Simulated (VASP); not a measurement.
# DySBr (Pmmn) in VASP: single point with LDA+U

Aim: the single point of DySBr with LDA+U.

Program: VASP 6.6.1. These are calculated values, not measurements. Logs are shortened: lines on timing, memory, paths and dates and some standing lists are left out, and cuts for length are marked.

## (1) The cell of the first run

The structure is orthorhombic, space group Pmmn (No. 59). The conventional cell has a = 4.068 Å, b = 5.343 Å, c = 8.594 Å, α = 90.00°, β = 90.00°, γ = 90.00°. Br (site symmetry mm2) has 2 Dy at 2.81 Å and 1 S at 3.78 Å within 3.8 Å. Within 3.6 Å of Dy (site symmetry mm2) lie 4 S at 2.71 to 2.74 Å and 2 Br at 2.81 Å. Within 3.8 Å of S (site symmetry mm2) lie 4 Dy at 2.71 to 2.74 Å and 4 S at 3.63 Å and 1 Br at 3.78 Å.

## (2) Single point, LDA+U, collinear spin, ferromagnetic start

INCAR reads:

```
ALGO = Normal
EDIFF = 1E-6
ENCUT = 600
GGA = CA
GGA_COMPAT = F
ISIF = 2
ISMEAR = 0
ISPIN = 2
LASPH = T
LCHARG = F
LDAU = T
LDAUJ = 0 0 0
LDAUL = -1 3 -1
LDAUPRINT = 1
LDAUTYPE = 2
LDAUU = 0 1 0
LMAXMIX = 6
LORBIT = 11
LREAL = F
LWAVE = F
MAGMOM = 0.03 0.03 5.33 5.33 0.06 0.06
NBANDS = 46
NELM = 200
PREC = Accurate
SIGMA = 0.05
```

KPOINTS reads:

```
k-points
0
Gamma
  5 4 3
```

POSCAR reads:

```
DySBr
1.0
    4.0681292700      0.0000000000      0.0000000000
    0.0000000000      5.3432466800      0.0000000000
    0.0000000000      0.0000000000      8.5935429800
Br Dy S
2 2 2
Direct
    0.0000000000      0.5000000000      0.6403208100
    0.5000000000      0.0000000000      0.3596791900
    0.0000000000      0.0000000000      0.1337773900
    0.5000000000      0.5000000000      0.8662226100
    0.5000000000      0.0000000000      0.9203733700
    0.0000000000      0.5000000000      0.0796266300
```

Potentials or basis: VASP PAW PBE potentials, release 64 (Br, Dy, S).

On the command line:

```
$ cat potpaw_PBE.64/Br/POTCAR potpaw_PBE.64/Dy/POTCAR potpaw_PBE.64/S/POTCAR > POTCAR
$ mpirun -np 1 vasp_std > vasp.out
```

OUTCAR:

```text
EDIFF = 1E-6
   ENCUT = 600
   GGA = CA
   ISIF = 2
   ISMEAR = 0
   ISPIN = 2
   LASPH = T
   LORBIT = 11
   LREAL = F
   NELM = 200
   PREC = Accurate

 ion  position               nearest neighbor table
   1  0.000  0.500  0.640-   4 2.81   4 2.81
   2  0.500  0.000  0.360-   3 2.81   3 2.81
   3  0.000  0.000  0.134-   6 2.71   6 2.71   5 2.74   5 2.74   2 2.81   2 2.81
   4  0.500  0.500  0.866-   5 2.71   5 2.71   6 2.74   6 2.74   1 2.81   1 2.81
   5  0.500  0.000  0.920-   4 2.71   4 2.71   3 2.74   3 2.74
   6  0.000  0.500  0.080-   3 2.71   3 2.71   4 2.74   4 2.74

  LATTYP: Found a simple orthorhombic cell.
 ALAT       =     4.0681292700
 B/A-ratio  =     1.3134407305
 C/A-ratio  =     2.1124065657

  Lattice vectors:

 A1 = (   4.0681292700,   0.0000000000,   0.0000000000)
 A2 = (   0.0000000000,   5.3432466800,   0.0000000000)
 A3 = (   0.0000000000,   0.0000000000,   8.5935429800)

Analysis of symmetry for initial positions (statically):
=====================================================================
 Subroutine PRICEL returns:
 Original cell was already a primitive cell.

 Routine SETGRP: Setting up the symmetry group for a
 simple orthorhombic supercell.

 Subroutine GETGRP returns: Found  8 space group operations
 (whereof  4 operations were pure point group operations)
 out of a pool of  8 trial point group operations.

The static configuration has the point symmetry C_2v.
 The point group associated with its full space group is D_2h.

Analysis of symmetry for dynamics (positions and initial velocities):
=====================================================================
 Subroutine PRICEL returns:
 Original cell was already a primitive cell.

 Routine SETGRP: Setting up the symmetry group for a
 simple orthorhombic supercell.

 Subroutine GETGRP returns: Found  8 space group operations
 (whereof  4 operations were pure point group operations)
 out of a pool of  8 trial point group operations.

The dynamic configuration has the point symmetry C_2v.
 The point group associated with its full space group is D_2h.

Analysis of structural, dynamic, and magnetic symmetry:
=====================================================================
 Subroutine PRICEL returns:
[... 237 lines left out ...]

 number of electron      65.9999994 magnetization      10.0027778

 Free energy of the ion-electron system (eV)
  ---------------------------------------------------
  ext. energy  EPLUGINS =         0.00000000
  ---------------------------------------------------
  free energy    TOTEN  =       -40.48805032 eV

  energy without entropy =      -40.48805032  energy(sigma->0) =      -40.48805032

 E-fermi :   0.4479     XC(G=0):  -8.8239

 val. band max:        0.2250169975   @ k =   0.0000   0.0000   0.0000
 cond. band min:       0.6656103655   @ k =   0.4000   0.5000   0.3333
 fundamental gap:      0.4405933681
 Fermi energy:         0.4479229056

 spin component 1

 k-point     1 :       0.0000    0.0000    0.0000
  band No.  band energies     occupation
      1     -46.0261      1.00000
      2     -46.0193      1.00000
      3     -21.9930      1.00000
      4     -21.9336      1.00000
      5     -21.9172      1.00000
      6     -21.8982      1.00000
[... 853 lines left out ...]
     44       5.2932      0.00000
     45       6.5673      0.00000
 Fermi energy:         0.4479229056

 spin component 2

 k-point     1 :       0.0000    0.0000    0.0000
  band No.  band energies     occupation
      1     -44.0606      1.00000
      2     -44.0523      1.00000
      3     -20.6137      1.00000
      4     -20.5353      1.00000
      5     -20.5187      1.00000
      6     -20.4961      1.00000
[... 853 lines left out ...]
     44       5.7420      0.00000
     45       6.9043      0.00000
 [bands above 45 left out]

------------------------ aborting loop because EDIFF is reached ----------------------------------------

  FORCE on cell =-STRESS in cart. coord.  units (eV):
  Direction    XX          YY          ZZ          XY          YZ          ZX
  --------------------------------------------------------------------------------------
  -------------------------------------------------------------------------------------
  Total       -3.6087219     -2.9123132     -2.9580341      0.0000000      0.0000000      0.0000000
  in kB      -30.9522180    -24.9790796    -25.3712307      0.0000000      0.0000000      0.0000000
  external PRESSURE =     -27.1008427 kB  Pullay stress =       0.0000000 kB

 VOLUME and BASIS-vectors are now :
 -----------------------------------------------------------------------------
  energy-cutoff  :      600.00
  volume of cell :      186.80
      direct lattice vectors                 reciprocal lattice vectors
     4.068129270  0.000000000  0.000000000     0.245813231  0.000000000  0.000000000
     0.000000000  5.343246680  0.000000000     0.000000000  0.187152131  0.000000000
     0.000000000  0.000000000  8.593542980     0.000000000  0.000000000  0.116366440

 POSITION                                       TOTAL-FORCE (eV/Angst)
 -----------------------------------------------------------------------------------
      0.00000      2.67162      5.50262         0.000000      0.000000      0.242884
      2.03406      0.00000      3.09092         0.000000      0.000000     -0.242884
      0.00000      0.00000      1.14962         0.000000      0.000000     -0.079352
      2.03406      2.67162      7.44392         0.000000      0.000000      0.079352
      2.03406      0.00000      7.90927         0.000000      0.000000      0.232792
      0.00000      2.67162      0.68427         0.000000      0.000000     -0.232792
 -----------------------------------------------------------------------------------
    total drift:                                0.000000      0.000000      0.000000

  FREE ENERGIE OF THE ION-ELECTRON SYSTEM (eV)
  ---------------------------------------------------
  free  energy   TOTEN  =       -40.4880503229 eV

  energy  without entropy=      -40.4880503229  energy(sigma->0) =      -40.48805032

 total charge

# of ion       s       p       d       f       tot
--------------------------------------------------
    1        1.602   3.233   0.010   0.000   4.845
    2        1.602   3.233   0.010   0.000   4.845
    3        2.091   5.832   0.532   9.142  17.597
    4        2.091   5.832   0.532   9.142  17.597
    5        1.317   2.423   0.000   0.000   3.740
    6        1.317   2.423   0.000   0.000   3.740
--------------------------------------------------
tot         10.021  22.977   1.084  18.283  52.365

 magnetization (x)

# of ion       s       p       d       f       tot
--------------------------------------------------
    1        0.000   0.024   0.000   0.000   0.025
    2        0.000   0.024   0.000   0.000   0.025
    3        0.005  -0.046   0.031   4.799   4.789
    4        0.005  -0.046   0.031   4.799   4.789
    5       -0.000   0.043   0.000   0.000   0.043
    6       -0.000   0.043   0.000   0.000   0.043
--------------------------------------------------
tot          0.010   0.041   0.063   9.598   9.713
```

OSZICAR:

```text
N       E                     dE             d eps       ncg     rms          rms(c)
DAV:   1     0.680109102167E+03    0.68011E+03   -0.24950E+04  4974   0.717E+03
DAV:   2     0.145763013194E+03   -0.53435E+03   -0.49073E+03  5330   0.109E+03
[... 38 lines left out ...]
DAV:  41    -0.404880393096E+02   -0.23645E-04   -0.40437E-05  5800   0.136E-01    0.315E-01
DAV:  42    -0.404880261576E+02    0.13152E-04   -0.44352E-05  5008   0.499E-01    0.169E-01
DAV:  43    -0.404880473400E+02   -0.21182E-04   -0.68203E-05  5784   0.335E-01    0.186E-01
DAV:  44    -0.404880538235E+02   -0.64835E-05   -0.44521E-05  6002   0.521E-02    0.247E-01
DAV:  45    -0.404880510988E+02    0.27247E-05   -0.55122E-06  3760   0.678E-02    0.212E-01
DAV:  46    -0.404880503229E+02    0.77585E-06   -0.63173E-06  3920   0.721E-02
   1 F= -.40488050E+02 E0= -.40488050E+02  d E =-.197642E-10  mag=    10.0004
```

stdout:

```text
POSCAR found type information on POSCAR BrDyS
 POSCAR found :  3 types and       6 ions
 scaLAPACK will be used
 -----------------------------------------------------------------------------
|                                                                             |
|                                                                             |
|     You enforced a specific xc type in the INCAR file but a different       |
|     I HOPE YOU KNOW WHAT YOU ARE DOING!                                     |
|                                                                             |
 -----------------------------------------------------------------------------

 LDA part: xc-table for (Slater(with rela. corr.)+CA(PZ))
 , standard interpolation
 POSCAR, INCAR and KPOINTS ok, starting setup
 FFT: planning ... GRIDC
 FFT: planning ... GRID_SOFT
 FFT: planning ... GRID
 WAVECAR not read
 entering main loop
```

Run time: 45 min. Hardware: 1 thread of Intel Xeon 8259CL, shared host; peak memory 0.52 GiB.

Results:

- Free energy: -40.4881 eV
- Pressure: -2.7 GPa
- Largest force: 0.243 eV/Å
- Band gap on the k mesh: 0.44 eV (least direct gap 0.55 eV)
- Net moment: 10.00 μB per cell
- Site moments: Br +0.03; Dy +4.79; S +0.04 μB
- Valence electrons inside the program's atomic spheres: Br 4.84; Dy 17.60; S 3.74

Forces in eV/Å, atoms in the order of the input:
```
Br   0.000  0.000  0.243
Br   0.000  0.000 -0.243
Dy   0.000  0.000 -0.079
Dy   0.000  0.000  0.079
S    0.000  0.000  0.233
S    0.000  0.000 -0.233
```

Eigenvalues of the final occupation matrices:
```csv
site,spin,trace,eigenvalues
site 3 f,1,6.98,0.99 0.99 1.00 1.00 1.00 1.00 1.00
site 3 f,2,2.17,0.01 0.02 0.04 0.06 0.07 0.98 0.98
site 4 f,1,6.98,0.99 0.99 1.00 1.00 1.00 1.00 1.00
site 4 f,2,2.17,0.01 0.02 0.04 0.06 0.07 0.98 0.98
```

Caveat: the magnetic or orbital state may not be the lowest; the PAW data sets were made with another functional, which shifts forces and pressure a little; spin-orbit coupling is left out, which moves the levels of the heavy elements. A k mesh can miss the band edges.
